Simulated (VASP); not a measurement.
# GaN: gap of the starting hybrid against share of exact exchange, fitted and tested on a withheld row

System: GaN, 1 Ga and 1 N in the cell, space group F-43m. Cell as run: a = 3.187, b = 3.187, c = 3.187 Å, angles 60.0, 60.0, 60.0°, 2 atoms. From the study “GaN: GW quasiparticle gap”.

Method: GW series: G0W0 on PBE, G0W0 on HSE with 0.08 exact exchange, G0W0 on HSE with 0.16 exact exchange, G0W0 on HSE with 0.25 exact exchange, G0W0 on HSE with 0.33 exact exchange, G0W0 on HSE with 0.42 exact exchange, G0W0 on HSE with 0.50 exact exchange; plane waves and PAW (VASP 6.6.1). In Ga_d_GW the d shell is in the valence without all the semicore s and p states of the same shell; those stay frozen in the core, and how far that moves the GW gap wasn't tested here. Spin-orbit coupling is left out; with Ga in the cell it can split or shift band edges, by an amount that depends on which atoms form them and isn't tested here.

G0W0 on a 6x6x6 mesh.

Computed values, one withheld:

| share of exact exchange | gap of the starting hybrid (eV) |
| --- | --- |
| 0 | 1.722 |
| 0.08 | 2.114 |
| 0.16 | 2.520 |
| 0.25 | 2.994 |
| 0.33 | 3.428 |
| 0.42 | 3.931 |
| 0.5 | ? |

Q: Fit the rows given and predict the gap of the starting hybrid at share of exact exchange = 0.5.

**Law.** To first order the levels move in proportion to the share of exact exchange, so the gap is fitted as a straight line in it. In symbols, E_g = c0 + c1 a, with gap of the starting hybrid in eV.

**Fit.** Least squares on 6 rows: the means are 0.206667 for a and 2.78483 for the value; the sums about the means are Sxx = 0.123533 and Sxy = 0.649887. So c1 = Sxy/Sxx = 5.26082 and c0 = 2.78483 − c1 × 0.206667 = 1.6976.

| share of exact exchange | a | computed | fit | computed − fit |
| --- | --- | --- | --- | --- |
| 0 | 0 | 1.722 | 1.6976 | 0.0244 |
| 0.08 | 0.08 | 2.114 | 2.1185 | -0.0045 |
| 0.16 | 0.16 | 2.520 | 2.5393 | -0.0193 |
| 0.25 | 0.25 | 2.994 | 3.0128 | -0.0188 |
| 0.33 | 0.33 | 3.428 | 3.4337 | -0.0057 |
| 0.42 | 0.42 | 3.931 | 3.9071 | 0.0239 |

The slope is 0.526 eV for each 0.1 of exact exchange.

**Prediction.** At share of exact exchange = 0.5, a = 0.5, so the law predicts 4.3280 eV. The computed value is 4.389 eV, 0.0610 above the prediction (1.4 % of it). The row lies beyond the fitted rows, so this is an extrapolation. The miss is 3.4 times the rms residual of the fit, 0.0180.

Measured cost of this study's runs, whether or not they are used above (VASP, PBE, GaN, 2 atoms, k-mesh 6×6×6, cutoff 450 eV), all on 8 MPI ranks of AMD EPYC 7R43 (Zen 3), shared host:

| run | bands | screening cutoff | wall time |
| --- | --- | --- | --- |
| SCF and bands | – | – | 11 s |
| empty bands | – | – | 5.4 s |
| G0W0 | 72 | 120 eV | 2 min |
| SCF | – | – | 3.2 s |

Each time is that of one step. Some steps read the files of earlier runs, which need not all be listed here.

[Hosts, paths, dates, database ids (printed as entryN), source tags and the programs' standing remarks are cut or masked in the printed files.]

[Pressures printed for these runs are not shown converged in the cutoff: they can be off by several GPa and have the wrong sign.]

[In band tables of VASP the shares of atoms and orbitals are scaled to a sum of 1 inside the atoms' spheres.]
